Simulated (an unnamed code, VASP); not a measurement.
# RbLuO2 in two plane-wave programs, part 2 of 2

Aim: how closely do two programs agree when they are given the same cell, functional and k mesh? The two relaxations start from unlike cells of this crystal (the structure described is the unnamed code's start), so only their ends are compared.

VASP 6.6.1 and the unnamed code.

So far: Set-up; VASP: relaxation of cell and atoms, PBEsol.

## (3) the unnamed code: relaxation of cell and atoms, PBEsol

Level of this step: the unnamed code beside VASP: Kohn-Sham DFT, plane waves, PBEsol (unnamed code).

The unnamed code runs on its default PAW (the set named soft_2) files.

Its own start cell and the same functional, mesh and smearing now go to the unnamed code, which takes its cutoff from its data sets.

File input.yaml:

```yaml
crystal:
  lattice:
    - [1.7, 0.981495, 6.383333]
    - [-1.7, 0.981495, 6.383333]
    - [0.0, -1.962991, 6.383333]
  atoms:
    - { symbol: Rb, position: [1.0, 0.0, 0.0] }
    - { symbol: Lu, position: [0.5, 0.5, 0.5] }
    - { symbol: O, position: [0.223, 0.223, 0.223] }
    - { symbol: O, position: [0.777, 0.777, 0.777] }
kpoints:
  mp_grid: { grid: [9, 9, 9] }
hamiltonian:
  xc: pbesol
scf:
  occupations: { method: gaussian, width: 0.02 }
output:
  forces: true
  stress: true
  eigenvalues: true
  write_density: true
  write_potential: true
  elf: true
  volumetric_format: npy
relax:
  adjacent_minimum: "off"
  f_tol: 0.005
  max_steps: 80
  cell: { stress_tol: 0.05 }
```

Started as:

```console
$ dft run input.yaml --threads 2 --pin off --max-ram 5120MiB --backend cpu --events-out ev --progress --plain --runs-dir out
```

Numbers of over 12 decimals in the logs are rounded to 6 here.

Log:

```text
basis.fft_grid_basis auto: the FFT boxes are laid along the combinations [[1, -1, 0], [0, 1, 0], [0, -1, 1]] of the cell's own vectors, 3.400, 6.678 and 3.400 Å long. The dense box has 24×45×24 points. Along the cell's own vectors, as sized, it would have 45×45×45, 3.52 times as many. Of the 12 symmetry operations that the crystal satisfies within crystal.symmetry.tolerance (time reversal apart; of a slab, those that [...]
Engine: dft, x86_64-unknown-linux-gnu
Pseudopotentials: kind: paw
Pseudopotential: Rb, paw, valence charge 9, recommended cutoff 420 eV (normal), Rb.paw
Pseudopotential: Lu, paw, valence charge 25, recommended cutoff 420 eV (normal), Lu.paw
Pseudopotential: O, paw, valence charge 6, recommended cutoff 420 eV (normal), O.paw
Functional definition: PBEsol
  exchange = pbesol_x
  correlation = pbesol_c
Crystal: 4 atoms, lattice volume = 63.905 Å³
Basis set: ecut = 420 eV, 1233 PW (Γ), FFT grids on a1−a2, a2, −a2+a3, exchange–correlation on 48×90×48 points (8 copies of the dense FFT grid, shifted against one another)
Bands: 28, of which v1, the nominal top of the filled ones, is band 23 counted from 1 (22 counted from 0)
Symmetry: 12 space group operations
Space group: R-3m (ITA 166), of the structure as read, at distance tolerance 4.0e-5 Å
k-points: 85 of 729
Non-local potential: Rb, projectors of the file, l = 0: 3, l = 1: 2, l = 2: 2
Non-local potential: Lu, projectors of the file, l = 0: 3, l = 1: 2, l = 2: 2, l = 3: 3
Non-local potential: O, projectors of the file, l = 0: 2, l = 1: 2, l = 2: 1
PAW form: soft (Blöchl's): semilocal exchange-correlation on the pseudo side does not see the compensation charge
PAW frozen core: Rb, regenerated for the run's functional, and the local potential with it (the file was generated under x = pbe(κ = 0.804, μ = 0.219515), c = pbe(β = 0.066725))
PAW frozen core: Lu, regenerated for the run's functional, and the local potential with it (the file was generated under x = pbe(κ = 0.804, μ = 0.219515), c = pbe(β = 0.066725))
PAW frozen core: O, regenerated for the run's functional, and the local potential with it (the file was generated under x = pbe(κ = 0.804, μ = 0.219515), c = pbe(β = 0.066725))
PAW one-centre angular grid: Rb, 110 points (default); XC on 64 Gauss nodes
PAW one-centre angular grid: Lu, 590 points (default); XC on 64 Gauss nodes
PAW one-centre angular grid: O, 110 points (default); XC on 64 Gauss nodes
Initial density: superposition of atomic densities (neutral atoms: chi_scale 0, normalization atom), corrected by the library's trained network
Initial wavefunctions: pseudopotential atomic-orbital guess
Functional: x = pbesol(κ = 0.804, μ = 0.123457), c = pbesol(β = 0.046)
SCF iter   1: F=—  HF=-18956.050944 eV  |F-HF|=—  |Δ(HF+E_count)|=         —  Δρ=1.50e-2  dr2=1.28e-1  ethr=1.77e-3  ⟨swp⟩=8.1  Hψ=13542  notcnv=0
preconditioner: auto → Resta (q_TF=auto, 2.583 Å⁻¹)  ε∞=5.5  [insulator: Δε(μ)=3.005 eV  Ē_g=14.531 eV  σ=0.020 eV  W_gap=1.00  n_scr=22 (ndim 8)  ℏωp=30.8 eV  f_vac=0.030  D(μ)=0.00/eV (n_scr^D=0)  ε∞_Penn≈5.5]
SCF iter   2: F=—  HF=-18956.020430 eV  |F-HF|=—  |Δ(HF+E_count)|=   3.05e-2  Δρ=3.55e-3  dr2=3.94e-3  ethr=2.77e-4  ⟨swp⟩=3.4  Hψ=5497  notcnv=0  defer=85
SCF iter   3: F=—  HF=-18956.019801 eV  |F-HF|=—  |Δ(HF+E_count)|=   6.29e-4  Δρ=1.16e-3  dr2=5.99e-4  ethr=8.56e-6  ⟨swp⟩=2.0  Hψ=4382  notcnv=0  defer=85
SCF iter   4: F=—  HF=-18956.019838 eV  |F-HF|=—  |Δ(HF+E_count)|=   3.71e-5  Δρ=1.73e-4  dr2=1.84e-5  ethr=1.30e-6  ⟨swp⟩=2.4  Hψ=4201  notcnv=0  defer=85
SCF iter   5: F=—  HF=-18956.019831 eV  |F-HF|=—  |Δ(HF+E_count)|=   7.60e-6  Δρ=1.09e-4  dr2=5.97e-6  ethr=4.00e-8  ⟨swp⟩=2.9  Hψ=5296  notcnv=0  defer=85
SCF iter   6: F=—  HF=-18956.019830 eV  |F-HF|=—  |Δ(HF+E_count)|=   9.79e-7  Δρ=4.09e-5  dr2=1.17e-6  ethr=1.30e-8  ⟨swp⟩=3.0  Hψ=5054  notcnv=0  defer=85
SCF iter   7: F=—  HF=-18956.019829 eV  |F-HF|=—  |Δ(HF+E_count)|=   1.09e-6  Δρ=1.79e-5  dr2=2.94e-7  ethr=2.55e-9  ⟨swp⟩=3.1  Hψ=4861  notcnv=0  defer=85
[...]
Initial wavefunctions: pseudopotential atomic-orbital guess (no wavefunctions were taken with the density)
iter 1 solved again at ethr=3.21e-7 eV; its pass at ethr=3.10e-3 eV (dr2=1.48e-4 eV) is discarded
SCF iter   1: F=—  HF=-18956.042626 eV  |F-HF|=—  |Δ(HF+E_count)|=         —  Δρ=7.62e-5  dr2=2.56e-7  ethr=3.21e-7  ⟨swp⟩=4.6  Hψ=22912  notcnv=0
preconditioner: auto → Resta (q_TF=auto, 2.584 Å⁻¹)  ε∞=5.4  [insulator: Δε(μ)=3.305 eV  Ē_g=14.649 eV  σ=0.020 eV  W_gap=1.00  n_scr=22 (ndim 8)  ℏωp=30.8 eV  f_vac=0.027  D(μ)=0.00/eV (n_scr^D=0)  ε∞_Penn≈5.4]
SCF iter   2: F=—  HF=-18956.042660 eV  |F-HF|=—  |Δ(HF+E_count)|=   3.43e-5  Δρ=3.86e-5  dr2=7.19e-8  ethr=5.57e-10  ⟨swp⟩=3.8  Hψ=6935  notcnv=0
SCF iter   3: F=—  HF=-18956.042663 eV  |F-HF|=—  |Δ(HF+E_count)|=   3.16e-6  Δρ=1.01e-5  dr2=2.35e-8  ethr=1.56e-10  ⟨swp⟩=3.0  Hψ=5510  notcnv=0
SCF iter   4: F=—  HF=-18956.042663 eV  |F-HF|=—  |Δ(HF+E_count)|=   8.74e-8  Δρ=2.23e-6  dr2=1.14e-9  ethr=5.10e-11  ⟨swp⟩=2.7  Hψ=5079  notcnv=0
SCF iter   5: F=—  HF=-18956.042663 eV  |F-HF|=—  |Δ(HF+E_count)|=   3.45e-9  Δρ=6.81e-7  dr2=9.47e-11  ethr=2.47e-12  ⟨swp⟩=3.2  Hψ=5973  notcnv=0
SCF iter   6: F=-18956.042663 eV  HF=-18956.042663 eV  |F-HF|=5.46e-11  |Δ(HF+E_count)|=  1.82e-11  Δρ=3.14e-7  dr2=2.32e-11  ethr=1.00e-12  ⟨swp⟩=10.0  Hψ=18047  notcnv=0
SCF 5 converged in 6 iterations: F = -18956.042663 eV  dr2 = 2.32e-11
relax step   5: F+E_penalty+E_count = -18956.04266348 eV  Δ(F+E_penalty+E_count) = +3.568e-4 eV  max|allowed force component| = 2.040e-3 eV/Å  Δτ_max = 0.0000 Å  P = +0.008 GPa  Ω = 63.762 Å³  stress off target by 7.49e-2 GPa  SCF on the basis re-selected at this cell (its energy is not comparable with the rows above)  (6 SCF iters)
[...]
relax step   6: F+E_penalty+E_count = -18956.04263985 eV  Δ(F+E_penalty+E_count) = +2.363e-5 eV  max|allowed force component| = 3.643e-4 eV/Å  Δτ_max = 0.0003 Å  P = +0.005 GPa  Ω = 63.773 Å³  energy of the carried Pulay correction = -3.216e-5 eV  (4 SCF iters, dr2 threshold 1.40e-8 eV, accepted)
[...]
relax step   7: F+E_penalty+E_count = -18956.04269661 eV  Δ(F+E_penalty+E_count) = -5.677e-5 eV  max|allowed force component| = 3.664e-4 eV/Å  Δτ_max = 0.0000 Å  P = +0.006 GPa  Ω = 63.773 Å³  stress off target by 1.59e-2 GPa  SCF on the basis re-selected at this cell (its energy is not comparable with the rows above)  (6 SCF iters)
basis re-selected at this cell: Δ(F+E_penalty+E_count) = -5.677e-5 eV, ΔP = +0.000 GPa vs the last step (what re-selecting the basis moved, of the pressure what is left beyond the Pulay correction that the steps carried, after the strain that the cell walked since its last selection, with what the two solves' SCF thresholds leave and, on support functions, any second-order correction that the steps lacked; it is no m [...]
SCF converged after 6 iterations
Free energy (F): -18956.042697 eV
Harris-Foulkes:  -18956.042697 eV  (|F-HF|=7.28e-12)
Internal energy: -18956.042697 eV  (E = F + TS)
E sigma→0 (E₀):  -18956.042697 eV
Fermi energy:    11.757395 eV
--- Per-component energies (eV) ---
  E_band       = -4.777673
  E_kinetic    = 965.847435
  E_local      = -9507.533534  (includes V_loc(G=0)·N_el)
  E_nonlocal   = 853.645486
  E_hartree    = 4014.505571
  E_xc         = -495.321446
  E_vxc        = -585.965393  (∫ρ·V_xc dr)
  E_paw        = -10129.069675  (= ΣΔE_a)
  E_vpaw       = 240.212167  (= ΣTr[D̂ρ^β])
  E_aug_tail   = 0.004855  (compensation charges beyond the density's cutoff)
  E_ewald      = -4659.507802
  E_core_change = 1.386414  (= ΣΔE_core)
  E_smearing   = -0.000000  (= −TS)
  E_closure    = -0.000000  (closes the sum)
  Σ components = -18956.042697   (vs F -18956.042697, Δ=0.00e0)
--- Forces (eV/Å), atoms counted from 1 ---
  atom   1  Rb     0.00000000     0.00000000     0.00000000
  atom   2  Lu    -0.00000000     0.00000000    -0.00000000
  atom   3  O      0.00000000    -0.00000000     0.00036638
  atom   4  O      0.00000000     0.00000000    -0.00036638
  max |Σ_I F_I| component: 2.31e-18 eV/Å
--- Stress (GPa, compression-positive) ---
        0.015939       0.000000       0.000000
        0.000000       0.015939       0.000000
        0.000000       0.000000      -0.015020
  P = ⅓ Tr σ = 0.0056 GPa (0.056 kbar)
--- Band table (eV; the first three rows and the last of 85) ---
  k-point 0: bands = [... 19 lower, 8.3982, 10.0262, 10.1062, 10.1062, 13.5597, 15.1318, 16.3479, 16.3479, ... 1 higher]
  k-point 1: bands = [... 19 lower, 8.4349, 9.6765, 9.9796, 9.9839, 14.1222, 15.4698, 16.1721, 16.6472, ... 1 higher]
  k-point 2: bands = [... 19 lower, 8.5227, 9.0507, 9.7256, 9.8867, 15.0610, 15.2804, 16.5633, 17.1132, ... 1 higher]
  k-point 84: bands = [... 19 lower, 8.4373, 9.6489, 9.7891, 9.9426, 14.6189, 15.4941, 16.2208, 16.7931, ... 1 higher]
--- Relaxed structure (5 steps of the walk, 4 accepted, 2 SCFs on fresh bases) ---
  F+E_penalty+E_count = -18956.04269661 eV   max|allowed force component| = 3.664e-4 eV/Å   (the final SCF, on the basis selected at the relaxed cell)
  cell:  # Å, volume = 63.7734 Å³
    - [1.692164, 0.976971, 6.429308]
    - [-1.692164, 0.976971, 6.429308]
    - [0, -1.953942, 6.429308]
  atoms:
    - { symbol: Rb, position: [1.0, 0.0, 0.0] }
    - { symbol: Lu, position: [0.500000, 0.500000, 0.5] }
    - { symbol: O, position: [0.225013, 0.225013, 0.225013] }
    - { symbol: O, position: [0.774987, 0.774987, 0.774987] }
```

The job ended after 32 s (2 threads of Intel Xeon at 2.60GHz (Ice Lake), shared host; peak memory 0.52 GiB).

The column dr2 measures how far the density is from self-consistency, as an energy; F and HF (Harris–Foulkes) agree once it is small.

## (4) Comparison

Known differences besides the potentials themselves: the data sets hold 46 valence electrons in the unnamed code (on its default PAW (the set named soft_2) files) and 30 in VASP; the cutoff is 420 eV in the unnamed code and 600 eV in VASP; the unnamed code makes its cores anew for this functional, VASP keeps those of its PBE data sets; the unnamed code adds a Pulay correction to the stress that steers its cell, VASP none. Total energies have different zeros and are not compared.

Both answers:

```csv
quantity,unnamed code,VASP,difference
volume (Å³),63.77,62.91,+1.37 %
"edge a after relaxation, in the typed setting (Å)",6.720,6.702,+0.26 %
```

## (5) What came out

```yaml
difference_in_volume_relaxation_of_cell_and_atoms_pbesol: 1.4 %
```

In words: The difference in volume is 1.4 % (relaxation of cell and atoms, PBEsol), beyond the 1.2 % picked in this series as the mark of a large difference, as far as the stopping tolerances let one tell. The data sets hold unlike numbers of valence electrons (46 in the unnamed code and 30 in VASP), so part of the differences may come from the potentials. What causes the difference of the relaxation of cell and atoms, PBEsol pair stays open here. 1 further pair of this series is not shown here. How closely two codes agree says nothing of how well the functional describes the real material.

[Lines on the potential files, build, host, timing and source positions are cut from VASP's logs without a mark.]

[Logs are printed without paths, hosts, clocks, repeated set-up lines and the standing remarks that a program may print on its own settings, such as how far it seeks lower states.]

[Hosts, paths, dates, database ids (printed as entryN), source tags and the programs' standing remarks are cut or masked in the printed files.]

[VASP runs that did not converge can be left out without a line of their own.]
